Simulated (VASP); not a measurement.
# TiNbB2 (Amm2) in VASP: settings compared

Aim: see how the results for TiNbB2 move with the level of theory and the settings. Levels: LDA, r2SCAN. Tasks: single point.

Program: VASP 6.6.1. These are calculated values, not measurements. Logs are shortened: lines on timing, memory, paths and dates and some standing lists are left out, and cuts for length are marked.

### Step 1. The cell of the first run

Symmetry: Amm2, No. 38, orthorhombic system. Conventional cell: a = 3.100 Å, b = 3.297 Å, c = 8.664 Å, α = 90.00°, β = 90.00°, γ = 90.00°. Within 3.3 Å of Nb (site symmetry mm2) lie 7 B at 2.39 to 2.56 Å and 6 Ti at 2.90 to 2.96 Å and 4 Nb at 3.10 to 3.30 Å. Ti (site symmetry mm2) has 7 B at 2.38 to 2.59 Å and 6 Nb at 2.90 to 2.96 Å and 4 Ti at 3.10 to 3.30 Å within 3.3 Å. Within 2.4 Å of B (site symmetry mm2) lie 2 B at 1.84 Å and 4 Nb at 2.39 Å and 2 Ti at 2.40 Å. Within 2.6 Å of B (site symmetry mm2) lie 2 B at 1.84 Å and 4 Ti at 2.38 Å and 3 Nb at 2.42 to 2.56 Å.

### Step 2. Single point, LDA

The input, INCAR:

```
ALGO     = Normal         # electronic algorithm
EDIFF    = 1E-6           # SCF threshold, eV
ENCUT    = 500            # plane-wave cutoff, eV
GGA_COMPAT= F            
ISIF     = 2              # what is computed and relaxed
ISMEAR   = -1             # smearing method
LASPH    = T              # aspherical terms in the spheres
LCHARG   = T              # write CHGCAR
LELF     = T              # ELF
LREAL    = F              # projectors in reciprocal space
LVHAR    = T            
LWAVE    = F              # write WAVECAR
NBANDS   = 24             # bands
NELM     = 120            # most SCF steps
PREC     = Accurate       # precision mode
SIGMA    = 0.05           # smearing width, eV
```

The input, KPOINTS:

```
k-points
0
Gamma
  9 9 9
```

The input, POSCAR:

```
TiNbB2
1.0
    3.1004604000      0.0000000000      0.0000000000
    0.0000000000      1.6483866800      4.3320958200
    0.0000000000     -1.6483866800      4.3320958200
Nb Ti B
1 1 2
Direct
    0.5000000000      0.8536045900      0.8536045900
    0.0000000000      0.1445118500      0.1445118500
    0.0000000000      0.4434722300      0.4434722300
    0.5000000000      0.5584113300      0.5584113300
```

Potentials or basis: VASP PAW LDA potentials, release 64 (Nb_sv, Ti_sv, B).

Run with:

```bash
> cat potpaw_LDA.64/Nb_sv/POTCAR potpaw_LDA.64/Ti_sv/POTCAR potpaw_LDA.64/B/POTCAR > POTCAR
> mpirun -np 1 vasp_std > vasp.out
```

OUTCAR:

```text
EDIFF = 1E-6
   ENCUT = 500
   ISIF = 2
   ISMEAR = -1
   LASPH = T
   LREAL = F
   NELM = 120
   PREC = Accurate

 ion  position               nearest neighbor table
   1  0.500  0.854  0.854-   3 2.39   3 2.39   3 2.39   3 2.39   4 2.42   4 2.42   4 2.56   2 2.90
                             2 2.90   2 2.90   2 2.90   2 2.96   2 2.96
   2  0.000  0.145  0.145-   4 2.38   4 2.38   4 2.38   4 2.38   3 2.40   3 2.40   1 2.90   1 2.90
                             1 2.90   1 2.90   1 2.96   1 2.96
   3  0.000  0.443  0.443-   4 1.84   4 1.84   1 2.39   1 2.39   1 2.39   1 2.39   2 2.40   2 2.40

   4  0.500  0.558  0.558-   3 1.84   3 1.84   2 2.38   2 2.38   2 2.38   2 2.38   1 2.42   1 2.42
                             1 2.56

  LATTYP: Found a base centered orthorhombic cell.
 ALAT       =     3.2967733600
 B/A-ratio  =     2.6280822774
 C/A-ratio  =     0.9404530010

  Lattice vectors:

 A1 = (   0.0000000000,   1.6483866800,  -4.3320958200)
 A2 = (   0.0000000000,   1.6483866800,   4.3320958200)
 A3 = (   3.1004604000,   0.0000000000,   0.0000000000)

Analysis of symmetry for initial positions (statically):
=====================================================================
 Subroutine PRICEL returns:
 Original cell was already a primitive cell.

 Routine SETGRP: Setting up the symmetry group for a
 base centered orthorhombic supercell.

 Subroutine GETGRP returns: Found  4 space group operations
 (whereof  4 operations were pure point group operations)
 out of a pool of  8 trial point group operations.

The static configuration has the point symmetry C_2v.

Analysis of symmetry for dynamics (positions and initial velocities):
=====================================================================
 Subroutine PRICEL returns:
 Original cell was already a primitive cell.

 Routine SETGRP: Setting up the symmetry group for a
 base centered orthorhombic supercell.

 Subroutine GETGRP returns: Found  4 space group operations
 (whereof  4 operations were pure point group operations)
 out of a pool of  8 trial point group operations.

The dynamic configuration has the point symmetry C_2v.

 Subroutine INISYM returns: Found  4 space group operations
 (whereof  4 operations are pure point group operations),
 and found     1 'primitive' translations

[... 96 lines left out ...]
   ENCUT  =  500.0 eV  36.75 Ry    6.06 a.u.   5.65  8.45  8.45*2*pi/ulx,y,z
   NELM   =    120;   NELMIN=  2; NELMDL= -5     # of ELM steps
   EDIFF  = 0.1E-05   stopping-criterion for ELM
   LREAL  =      F    real-space projection
   EDIFFG = 0.1E-04   stopping-criterion for IOM
   NSW    =      0    number of steps for IOM
   IBRION =     -1    ionic relax: 0-MD 1-quasi-New 2-CG
   NFREE  =      0    steps in history (QN), initial steepest desc. (CG)
   ISIF   =      2    stress and relaxation
   ISYM   =      2    0-nonsym 1-usesym 2-fastsym
   POTIM  = 0.5000    time-step for ionic-motion
   TEBEG  =    0.0;   TEEND  =   0.0 temperature during run
   PSTRESS=    0.0 pullay stress
   NELECT =      31.0000    total number of electrons
   NUPDOWN=      -1.0000    fix difference up-down
   EMIN   =  10.00;   EMAX   =-10.00  energy-range for DOS
   EFERMI =   0.00;   METHOD = LEGACY
   ISMEAR =    -1;   SIGMA  =   0.05  broadening in eV -4-tet -1-fermi 0-gaus
   EFERMI_NEDOS =   21; number of points for ismear=-14 and -15
   IALGO  =     38    algorithm
   IMIX   =      4    mixing-type and parameters
     AMIX     =   0.40;   BMIX     =  1.00
     AMIX_MAG =   1.60;   BMIX_MAG =  1.00
  volume/ion in A,a.u.               =      11.07        74.71
  Fermi-wavevector in a.u.,A,eV,Ry     =   1.453643  2.746986 28.750152  2.113077
  Thomas-Fermi vector in A             =   2.570885
   LORBIT       =      0    0 simple, 1 ext, 2 COOP (PROOUT), +10 PAW based schemes
   GGA     = CA    functional components
   LHFCALC =     F    Hartree Fock is set to
   AEXX    =    0.0000 exact exchange contribution
   IVDW    =     0    specifies the selected vdW correction
   LEPSILON=     F    determine dielectric tensor
   LRPA    =     F    only Hartree local field effects (RPA)
 non-spin polarized calculation
  energy-cutoff  :      500.00
  volume of cell :       44.28
 maximum number of plane-waves:      1142
 NGX is ok and might be reduce to    24
   NGX = 11   NGY = 17   NGZ = 17

 number of electron      31.0000001 magnetization

 Free energy of the ion-electron system (eV)
  ---------------------------------------------------
  ext. energy  EPLUGINS =         0.00000000
  ---------------------------------------------------
  free energy    TOTEN  =       -38.15205994 eV

  energy without entropy =      -38.13754462  energy(sigma->0) =      -38.14480228

 E-fermi :   9.8291     XC(G=0): -12.8208

 val. band max:        9.8272597367   @ k =   0.2222   0.3333   0.3333
 cond. band min:       9.8292539938   @ k =   0.3333   0.3333   0.3333
 fundamental gap:      0.0019942571
 Fermi energy:         9.8290691587

 k-point     1 :       0.0000    0.0000    0.0000
  band No.  band energies     occupation
      1     -45.7667      2.00000
      2     -44.2050      2.00000
      3     -22.4949      2.00000
      4     -22.4244      2.00000
      5     -22.2890      2.00000
      6     -20.4570      2.00000
[... 637 lines left out ...]
     23      16.3609      0.00000
     24      17.5177      0.00000

 [... further k-points ...]

------------------------ aborting loop because EDIFF is reached ----------------------------------------

  FORCE on cell =-STRESS in cart. coord.  units (eV):
  Direction    XX          YY          ZZ          XY          YZ          ZX
  --------------------------------------------------------------------------------------
  -------------------------------------------------------------------------------------
  Total       -2.8424177     -3.0723875     -3.0283396      0.0000000      0.0000000      0.0000000
  in kB     -102.8454639   -111.1663227   -109.5725639      0.0000000      0.0000000      0.0000000
  external PRESSURE =    -107.8614502 kB  Pullay stress =       0.0000000 kB

 VOLUME and BASIS-vectors are now :
 -----------------------------------------------------------------------------
  energy-cutoff  :      500.00
  volume of cell :       44.28
      direct lattice vectors                 reciprocal lattice vectors
     3.100460400  0.000000000  0.000000000     0.322532744  0.000000000  0.000000000
     0.000000000  1.648386680  4.332095820     0.000000000  0.303326887  0.115417576
     0.000000000 -1.648386680  4.332095820     0.000000000 -0.303326887  0.115417576

 POSITION                                       TOTAL-FORCE (eV/Angst)
 -----------------------------------------------------------------------------------
      1.55023      0.00000      7.39579         0.000000      0.000000      0.187623
      0.00000      0.00000      1.25208         0.000000      0.000000     -0.106955
      0.00000      0.00000      3.84233         0.000000      0.000000      0.033730
      1.55023      0.00000      4.83818         0.000000      0.000000     -0.114398
 -----------------------------------------------------------------------------------
    total drift:                                0.000000      0.000000      0.000876

  FREE ENERGIE OF THE ION-ELECTRON SYSTEM (eV)
  ---------------------------------------------------
  free  energy   TOTEN  =       -38.1520599394 eV

  energy  without entropy=      -38.1375446153  energy(sigma->0) =      -38.14480228
```

It took 5 min on 1 thread of AMD EPYC 7R13, shared host; peak memory 0.23 GiB.

Results:

| Item | Value |
| --- | --- |
| Free energy | -38.1521 eV |
| Pressure | -10.8 GPa |
| Largest force | 0.188 eV/Å |
| Band gap on the k mesh | zero (an odd number of electrons rules out a gap without spin polarisation) |

Forces on the atoms (eV/Å):
```
Nb   0.000  0.000  0.188
Ti   0.000  0.000 -0.107
B    0.000  0.000  0.034
B    0.000  0.000 -0.114
```

Stress tensor (GPa, compression positive):
```
-10.28   0.00   0.00
  0.00 -11.12   0.00
  0.00   0.00 -10.96
```

Caveat: the cell stands under tension.

### Step 3. Single point, r2SCAN

POSCAR is that of step 2.

The input, INCAR.step1:

```
  ALGO = Normal
  EDIFF = 1E-5
  ENCUT = 550
  GGA = PE
  GGA_COMPAT = F
  ISMEAR = -1
  LASPH = T
  LCHARG = F
  LREAL = F
  LWAVE = T
  NBANDS = 24
  NELM = 120
  PREC = Accurate
  SIGMA = 0.05
```

The input, INCAR.step2:

```
  ALGO = Normal
  EDIFF = 1E-6
  ENCUT = 550
  GGA_COMPAT = F
  ISIF = 2
  ISMEAR = -1
  ISTART = 1
  LASPH = T
  LCHARG = F
  LMIXTAU = T
  LREAL = F
  LWAVE = F
  METAGGA = R2SCAN
  NBANDS = 24
  NELM = 120
  PREC = Accurate
  SIGMA = 0.05
```

KPOINTS is that of step 2.

Potentials or basis: VASP PAW PBE potentials, release 64 (Nb_sv, Ti_sv, B).

Run with:

```bash
> cat potpaw_PBE.64/Nb_sv/POTCAR potpaw_PBE.64/Ti_sv/POTCAR potpaw_PBE.64/B/POTCAR > POTCAR
> cp INCAR.step1 INCAR
> mpirun -np 1 vasp_std > vasp.out
> cp INCAR.step2 INCAR
> mpirun -np 1 vasp_std > vasp.out
```

It took 19 min on 1 thread of AMD EPYC 7R13, shared host; peak memory 0.27 GiB.

Results (log left out):

```yaml
Free_energy: -56.0091 eV
Pressure: -1.5 GPa
Largest_force: 0.099 eV/Å
Band_gap_on_the_k_mesh: zero (an odd number of electrons rules out a gap without spin polarisation)
```

Forces on the atoms (eV/Å):
```
Nb   0.000  0.000  0.099
Ti   0.000  0.000  0.005
B    0.000  0.000 -0.045
B    0.000  0.000 -0.060
```

Stress tensor (GPa, compression positive):
```
-1.29  0.00  0.00
 0.00 -1.80  0.00
 0.00  0.00 -1.30
```

Levels at points of the mesh, in eV from the Fermi level:
| k point | band 14 | band 15 | band 16 | band 17 | band 18 | band 19 |
| --- | --- | --- | --- | --- | --- | --- |
| (0.00, 0.00, 0.00) | -2.10 | 0.05 | 1.03 | 1.60 | 2.14 | 2.95 |

Caveat: the PAW data sets were made with another functional, which shifts forces and pressure a little.
